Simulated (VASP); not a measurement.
# Si (I4/mmm) in VASP: further runs

The runs below take Si through single point, with LDA, r2SCAN.

All numbers are computed with VASP 6.6.1; they aren't measurements. Logs are shortened: lines on timing, memory, paths and dates and some standing lists are left out, and cuts for length are marked.

### 1 The cell of the first run

Symmetry: I4/mmm, No. 139, tetragonal system. The conventional cell has a = 3.297 Å, b = 3.297 Å, c = 2.675 Å, α = 90.00°, β = 90.00°, γ = 90.00°. Within 3.5 Å of Si (site symmetry 4/mmm) lie 14 Si at 2.68 to 3.30 Å.

### 2 Single point, LDA

File INCAR:

```
SYSTEM = Si
  PREC = Accurate
  ENCUT = 520
  EDIFF = 1E-6
  ISMEAR = -1
  SIGMA = 0.05
  LREAL = .FALSE.
  LASPH = .TRUE.
  NELM = 60
  ALGO = Normal
  ISIF = 2
  LWAVE = .FALSE.
  LCHARG = .FALSE.
  NBANDS = 8
```

File KPOINTS:

```
regular mesh
0
G
  13 13 13
  0 0 0
```

File POSCAR:

```
Si
1.0
   -1.6483241605      1.6483241605      1.3377046037
    1.6483241605     -1.6483241605      1.3377046037
    1.6483241605      1.6483241605     -1.3377046037
Si
1
Direct
    0.0000000000      0.0000000000      0.0000000000
```

Potentials or basis: VASP PAW LDA potentials, release 64 (Si).

Command:

```bash
cat potpaw_LDA.64/Si/POTCAR > POTCAR
mpirun -np 1 vasp_std > vasp.out
```

OUTCAR:

```text
SYSTEM = Si
   PREC = Accurate
   ENCUT = 520
   EDIFF = 1E-6
   ISMEAR = -1
   LREAL = .FALSE.
   LASPH = .TRUE.
   NELM = 60
   ISIF = 2

 ion  position               nearest neighbor table
   1  0.000  0.000  0.000-

  LATTYP: Found a body centered tetragonal cell.
 ALAT       =     3.2966483210
 C/A-ratio  =     0.8115543264

  Lattice vectors:

 A1 = (  -1.6483241605,   1.6483241605,   1.3377046037)
 A2 = (   1.6483241605,  -1.6483241605,   1.3377046037)
 A3 = (   1.6483241605,   1.6483241605,  -1.3377046037)

Analysis of symmetry for initial positions (statically):
=====================================================================
 Subroutine PRICEL returns:
 Original cell was already a primitive cell.

 Routine SETGRP: Setting up the symmetry group for a
 body centered tetragonal supercell.

 Subroutine GETGRP returns: Found 16 space group operations
 (whereof 16 operations were pure point group operations)
 out of a pool of 16 trial point group operations.

The static configuration has the point symmetry D_4h.

Analysis of symmetry for dynamics (positions and initial velocities):
=====================================================================
 Subroutine PRICEL returns:
 Original cell was already a primitive cell.

 Routine SETGRP: Setting up the symmetry group for a
 body centered tetragonal supercell.

 Subroutine GETGRP returns: Found 16 space group operations
 (whereof 16 operations were pure point group operations)
 out of a pool of 16 trial point group operations.

The dynamic configuration has the point symmetry D_4h.

 Subroutine INISYM returns: Found 16 space group operations
 (whereof 16 operations are pure point group operations),
 and found     1 'primitive' translations

----------------------------------------------------------------------------------------

                                     Primitive cell

  volume of cell :      14.5380

  direct lattice vectors                    reciprocal lattice vectors
    -1.648324161  1.648324161  1.337704604     0.000000000  0.303338392  0.373774598
     1.648324161 -1.648324161  1.337704604     0.303338392  0.000000000  0.373774598
     1.648324161  1.648324161 -1.337704604     0.303338392  0.303338392  0.000000000

  length of vectors
     2.687638124  2.687638124  2.687638124     0.481374729  0.481374729  0.428985268

  position of ions in fractional coordinates (direct lattice)
     0.000000000  0.000000000  0.000000000

  ion indices of the primitive-cell ions
   primitive index   ion index
                 1           1

----------------------------------------------------------------------------------------

 KPOINTS: regular mesh

Automatic generation of k-mesh.
 Grid dimensions read from file:
 generate k-points for:   13   13   13

 Generating k-lattice:

  Cartesian coordinates                     Fractional coordinates (reciprocal lattice)
     0.000000000  0.023333722  0.028751892     0.076923077 -0.000000000  0.000000000
     0.023333722  0.000000000  0.028751892    -0.000000000  0.076923077  0.000000000
     0.023333722  0.023333722  0.000000000     0.000000000  0.000000000  0.076923077

  Length of vectors
     0.037028825  0.037028825  0.032998867

  Shift w.r.t. Gamma in fractional coordinates (k-lattice)
     0.000000000  0.000000000  0.000000000

 Subroutine IBZKPT returns following result:
 ===========================================

 Found    196 irreducible k-points:

 Following reciprocal coordinates:
            Coordinates               Weight
  0.000000  0.000000  0.000000      1.000000
  0.076923  0.000000 -0.000000      8.000000
  0.153846  0.000000 -0.000000      8.000000
  0.230769  0.000000  0.000000      8.000000
  0.307692  0.000000 -0.000000      8.000000
  0.384615  0.000000 -0.000000      8.000000
[... 16 lines left out ...]
  0.384615  0.153846 -0.000000     16.000000
  0.461538  0.153846 -0.000000     16.000000
 [... further k-points ...]
   k-points           NKPTS =    196   k-points in BZ     NKDIM =    196   number of bands    NBANDS=      8
   number of dos      NEDOS =    301   number of ions     NIONS =      1
   total plane-waves  NPLWV =   8000
   dimension x,y,z NGX =    20 NGY =   20 NGZ =   20
   dimension x,y,z NGXF=    40 NGYF=   40 NGZF=   40
   ions per type =               1
   NGX,Y,Z   is equivalent  to a cutoff of  12.37, 12.37, 12.37 a.u.
   NGXF,Y,Z  is equivalent  to a cutoff of  24.74, 24.74, 24.74 a.u.
 SYSTEM =  Si
   PREC   = accura    normal or accurate (medium, high low for compatibility)
   ISTART =      0    job   : 0-new  1-cont  2-samecut
   ICHARG =      2    charge: 1-file 2-atom 10-const
   ISPIN  =      1    spin polarized calculation?
   LNONCOLLINEAR =      F non collinear calculations
   LSORBIT =      F    spin-orbit coupling
   LASPH  =      T    aspherical Exc in radial PAW
   ENCUT  =  520.0 eV  38.22 Ry    6.18 a.u.   5.00  5.00  5.00*2*pi/ulx,y,z
   NELM   =     60;   NELMIN=  2; NELMDL= -5     # of ELM steps
   EDIFF  = 0.1E-05   stopping-criterion for ELM
   LREAL  =      F    real-space projection
   EDIFFG = 0.1E-04   stopping-criterion for IOM
   NSW    =      0    number of steps for IOM
   IBRION =     -1    ionic relax: 0-MD 1-quasi-New 2-CG
   NFREE  =      0    steps in history (QN), initial steepest desc. (CG)
   ISIF   =      2    stress and relaxation
   ISYM   =      2    0-nonsym 1-usesym 2-fastsym
   POTIM  = 0.5000    time-step for ionic-motion
   TEBEG  =    0.0;   TEEND  =   0.0 temperature during run
   PSTRESS=    0.0 pullay stress
   NELECT =       4.0000    total number of electrons
   NUPDOWN=      -1.0000    fix difference up-down
   EMIN   =  10.00;   EMAX   =-10.00  energy-range for DOS
   EFERMI =   0.00;   METHOD = LEGACY
   ISMEAR =    -1;   SIGMA  =   0.05  broadening in eV -4-tet -1-fermi 0-gaus
   EFERMI_NEDOS =   21; number of points for ismear=-14 and -15
   IALGO  =     38    algorithm
   IMIX   =      4    mixing-type and parameters
     AMIX     =   0.40;   BMIX     =  1.00
     AMIX_MAG =   1.60;   BMIX_MAG =  1.00
  volume/ion in A,a.u.               =      14.54        98.11
  Fermi-wavevector in a.u.,A,eV,Ry     =   1.064779  2.012141 15.425678  1.133755
  Thomas-Fermi vector in A             =   2.200309
   LORBIT       =      0    0 simple, 1 ext, 2 COOP (PROOUT), +10 PAW based schemes
   GGA     = CA    functional components
   LHFCALC =     F    Hartree Fock is set to
   AEXX    =    0.0000 exact exchange contribution
   IVDW    =     0    specifies the selected vdW correction
   LEPSILON=     F    determine dielectric tensor
   LRPA    =     F    only Hartree local field effects (RPA)
 non-spin polarized calculation
  energy-cutoff  :      520.00
  volume of cell :       14.54
 maximum number of plane-waves:       409
   NGX =  9   NGY =  9   NGZ =  9

 number of electron       4.0000000 magnetization

 Free energy of the ion-electron system (eV)
  ---------------------------------------------------
  ext. energy  EPLUGINS =         0.00000000
  ---------------------------------------------------
  free energy    TOTEN  =        -5.54790986 eV

  energy without entropy =       -5.54291926  energy(sigma->0) =       -5.54541456

 E-fermi :   9.9889     XC(G=0): -11.2355

 val. band max:        9.9790258828   @ k =  -0.3846   0.0769   0.0000
 cond. band min:       9.9982082312   @ k =  -0.1538   0.3846   0.1538
 fundamental gap:      0.0191823483
 Fermi energy:         9.9888667403

 k-point     1 :       0.0000    0.0000    0.0000
  band No.  band energies     occupation
      1      -4.3090      2.00000
      2      19.5206      0.00000
      3      19.6475      0.00000
      4      19.6475      0.00000
      5      22.8077      0.00000
      6      23.0882      0.00000
      7      24.9615      0.00000
      8      24.9615      0.00000

 k-point     2 :       0.0769    0.0000   -0.0000
  band No.  band energies     occupation
      1      -4.1104      2.00000
      2      17.9833      0.00000
      3      19.1425      0.00000
      4      21.0700      0.00000
      5      21.2274      0.00000
      6      24.1770      0.00000
      7      24.2363      0.00000
      8      24.3973      0.00000

 k-point     3 :       0.1538    0.0000   -0.0000
  band No.  band energies     occupation
      1      -3.5158      2.00000
      2      16.6797      0.00000
      3      17.8233      0.00000
      4      18.3726      0.00000
      5      21.0897      0.00000
      6      23.1996      0.00000
      7      24.7493      0.00000
      8      26.0509      0.00000

 k-point     4 :       0.2308    0.0000    0.0000
  band No.  band energies     occupation
      1      -2.5286      2.00000
      2      14.4678      0.00000
      3      15.7047      0.00000
      4      17.4633      0.00000
      5      19.5444      0.00000
      6      21.8204      0.00000
      7      27.0466      0.00000
      8      27.1657      0.00000

 k-point     5 :       0.3077    0.0000   -0.0000
  band No.  band energies     occupation
      1      -1.1546      2.00000
      2      11.1197      0.00000
      3      15.0571      0.00000
      4      16.8629      0.00000
      5      18.1191      0.00000
      6      20.5624      0.00000
      7      27.1865      0.00000
      8      30.0385      0.00000
[... 177 lines left out ...]
 k-point    22 :       0.3077    0.1538    0.0000
  band No.  band energies     occupation
      1       1.5027      2.00000
      2       7.8205      2.00000
      3      11.7327      0.00000
      4      14.7739      0.00000
      5      19.6041      0.00000
      6      22.1514      0.00000
      7      24.9377      0.00000
      8      30.2059      0.00000

 k-point    23 :       0.3846    0.1538   -0.0000
  band No.  band energies     occupation
      1       3.6891      2.00000
      2       5.1169      2.00000
      3      10.9310      0.00000
      4      14.9415      0.00000
      5      19.0387      0.00000
      6      22.4684      0.00000
      7      25.7367      0.00000
      8      33.0606      0.00000

 k-point    24 :       0.4615    0.1538   -0.0000
  band No.  band energies     occupation
      1       2.7199      2.00000
      2       6.2415      2.00000
      3      10.5041      0.00007
      4      15.4227      0.00000
      5      18.7796      0.00000
      6      23.0862      0.00000
      7      26.8594      0.00000
      8      32.8258      0.00000

 [... further k-points ...]

------------------------ aborting loop because EDIFF is reached ----------------------------------------

  FORCE on cell =-STRESS in cart. coord.  units (eV):
  Direction    XX          YY          ZZ          XY          YZ          ZX
  --------------------------------------------------------------------------------------
  -------------------------------------------------------------------------------------
  Total       -0.2428019     -0.2428019     -0.4774692      0.0000000      0.0000000      0.0000000
  in kB      -26.7582158    -26.7582158    -52.6199606      0.0000000      0.0000000      0.0000000
  external PRESSURE =     -35.3787974 kB  Pullay stress =       0.0000000 kB

 VOLUME and BASIS-vectors are now :
 -----------------------------------------------------------------------------
  energy-cutoff  :      520.00
  volume of cell :       14.54
      direct lattice vectors                 reciprocal lattice vectors
    -1.648324161  1.648324161  1.337704604     0.000000000  0.303338392  0.373774598
     1.648324161 -1.648324161  1.337704604     0.303338392  0.000000000  0.373774598
     1.648324161  1.648324161 -1.337704604     0.303338392  0.303338392  0.000000000

 POSITION                                       TOTAL-FORCE (eV/Angst)
 -----------------------------------------------------------------------------------
      0.00000      0.00000      0.00000        -0.000000      0.000000      0.000000
 -----------------------------------------------------------------------------------
    total drift:                                0.000000      0.000000      0.000000

  FREE ENERGIE OF THE ION-ELECTRON SYSTEM (eV)
  ---------------------------------------------------
  free  energy   TOTEN  =        -5.5479098619 eV

  energy  without entropy=       -5.5429192644  energy(sigma->0) =       -5.54541456
```

Wall time 21 s (1 thread of Intel Xeon 8259CL, shared host); peak memory 0.12 GiB.

Results:

```yaml
Free_energy: -5.5479 eV
Pressure: -3.5 GPa
Band_gap_on_the_k_mesh: zero (band 2 reaches 19.52 eV, above the bottom of band 3 at 6.68 eV)
```

Levels at points of the mesh, in eV from the Fermi level:
```csv
k point,band 1,band 2,band 3,band 4,band 5,band 6
"(0.00, 0.00, 0.00)",-14.30,9.53,9.66,9.66,12.82,13.10
```

### 3 Single point, LDA

This run uses another cell than the first one, of 14.82 Å³/atom, 1.019 times its volume.

File INCAR:

```
SYSTEM = Si
PREC = Accurate ; ENCUT = 520
EDIFF = 1E-6 ; ISMEAR = -1
SIGMA = 0.05 ; LREAL = .FALSE.
LASPH = .TRUE. ; NELM = 60
ALGO = Normal ; ISIF = 2
LWAVE = .FALSE. ; LCHARG = .FALSE.
NBANDS = 8
```

KPOINTS is that of step 2.

File POSCAR:

```
Si
1.0
   -1.6588233236      1.6588233236      1.3462252449
    1.6588233236     -1.6588233236      1.3462252449
    1.6588233236      1.6588233236     -1.3462252449
Si
1
Direct
    0.0000000000      0.0000000000      0.0000000000
```

Potentials or basis: VASP PAW LDA potentials, release 64 (Si).

Command:

```bash
cat potpaw_LDA.64/Si/POTCAR > POTCAR
mpirun -np 1 vasp_std > vasp.out
```

Wall time 26 s (1 thread of Intel Xeon 8259CL, shared host); peak memory 0.13 GiB.

It converged, with:

```
Free energy            : -5.5405 eV
Pressure               : -5.0 GPa
Band gap on the k mesh : zero (band 2 reaches 19.21 eV, above the bottom of band 3 at 6.51 eV)
```

Stress tensor (GPa, compression positive):
```
-4.25  0.00  0.00
 0.00 -4.25  0.00
 0.00  0.00 -6.50
```

Levels at points of the mesh, in eV from the Fermi level:
| k point | band 1 | band 2 | band 3 | band 4 | band 5 | band 6 | band 7 |
| --- | --- | --- | --- | --- | --- | --- | --- |
| (0.00, 0.00, 0.00) | -14.12 | 9.47 | 9.47 | 9.50 | 12.73 | 12.82 | 14.86 |

### 4 Single point, r2SCAN

This run uses another cell than the first one, of 13.14 Å³/atom, 0.904 times its volume.

File POSCAR:

```
Si
1.0
   -1.5937032655      1.5937032655      1.2933767800
    1.5937032655     -1.5937032655      1.2933767800
    1.5937032655      1.5937032655     -1.2933767800
Si
1
Direct
    0.0000000000      0.0000000000      0.0000000000
```

File INCAR.step1:

```
SYSTEM = Si
  PREC = Accurate
  ENCUT = 520
  ISMEAR = -1
  SIGMA = 0.05
  LREAL = .False.
  LASPH = .True.
  NELM = 80
  NBANDS = 8
  GGA = PE
  ALGO = Normal
  EDIFF = 1E-4
  LWAVE = .True.
  LCHARG = .False.
```

File INCAR.step2:

```
SYSTEM = Si
  PREC = Accurate
  ENCUT = 520
  EDIFF = 1E-6
  ISMEAR = -1
  SIGMA = 0.05
  LREAL = .False.
  LASPH = .True.
  NELM = 80
  ALGO = Normal
  ISIF = 2
  LWAVE = .False.
  LCHARG = .False.
  METAGGA = R2SCAN
  LMIXTAU = .True.
  NBANDS = 8
  ISTART = 1
```

File KPOINTS:

```
regular mesh
0
Gamma
  13 13 13
  0 0 0
```

Potentials or basis: VASP PAW PBE potentials, release 64 (Si).

Command:

```bash
cat potpaw_PBE.64/Si/POTCAR > POTCAR
cp INCAR.step1 INCAR
mpirun -np 1 vasp_std > vasp.out
cp INCAR.step2 INCAR
mpirun -np 1 vasp_std > vasp.out
```

Wall time 1.8 min (1 thread of Intel Xeon 8259CL, shared host); peak memory 0.13 GiB.

Results (log left out):

```yaml
Free_energy: -8.0660 eV
Pressure: 6.7 GPa
Band_gap_on_the_k_mesh: zero (band 2 reaches 22.26 eV, above the bottom of band 3 at 7.36 eV)
```

Stress tensor (GPa, compression positive):
```
8.19 0.00 0.00
0.00 8.19 0.00
0.00 0.00 3.75
```

Levels at points of the mesh, in eV from the Fermi level:
```csv
k point,band 1,band 2,band 3,band 4,band 5
"(0.00, 0.00, 0.00)",-16.26,10.27,11.59,11.59,14.21
```

Caveat: the PAW data sets were made with another functional, which shifts forces and pressure a little.

### 5 Summary

| level | potentials or basis | cell | gap on the mesh (eV) | pressure (GPa) |
| --- | --- | --- | --- | --- |
| LDA | VASP PAW LDA potentials, release 64 (Si) | a = 2.688 Å, angles 104.3, 104.3, 120.3°, 1 atom | none | -3.5 |
| LDA | VASP PAW LDA potentials, release 64 (Si) | a = 2.705 Å, angles 104.3, 104.3, 120.3°, 1 atom | none | -5.0 |
| r2SCAN | VASP PAW PBE potentials, release 64 (Si) | a = 2.599 Å, angles 104.3, 104.3, 120.3°, 1 atom | none | 6.7 |

Alike in all rows: task single point; no spin polarisation; k mesh 13 × 13 × 13; cutoff (eV) 520; smearing fermi-dirac 0.05 eV.

Caveats: the PAW data sets were made with another functional, which shifts forces and pressure a little (some runs).

Total energies depend on the potentials used, so only differences within one code and one set of settings carry meaning.
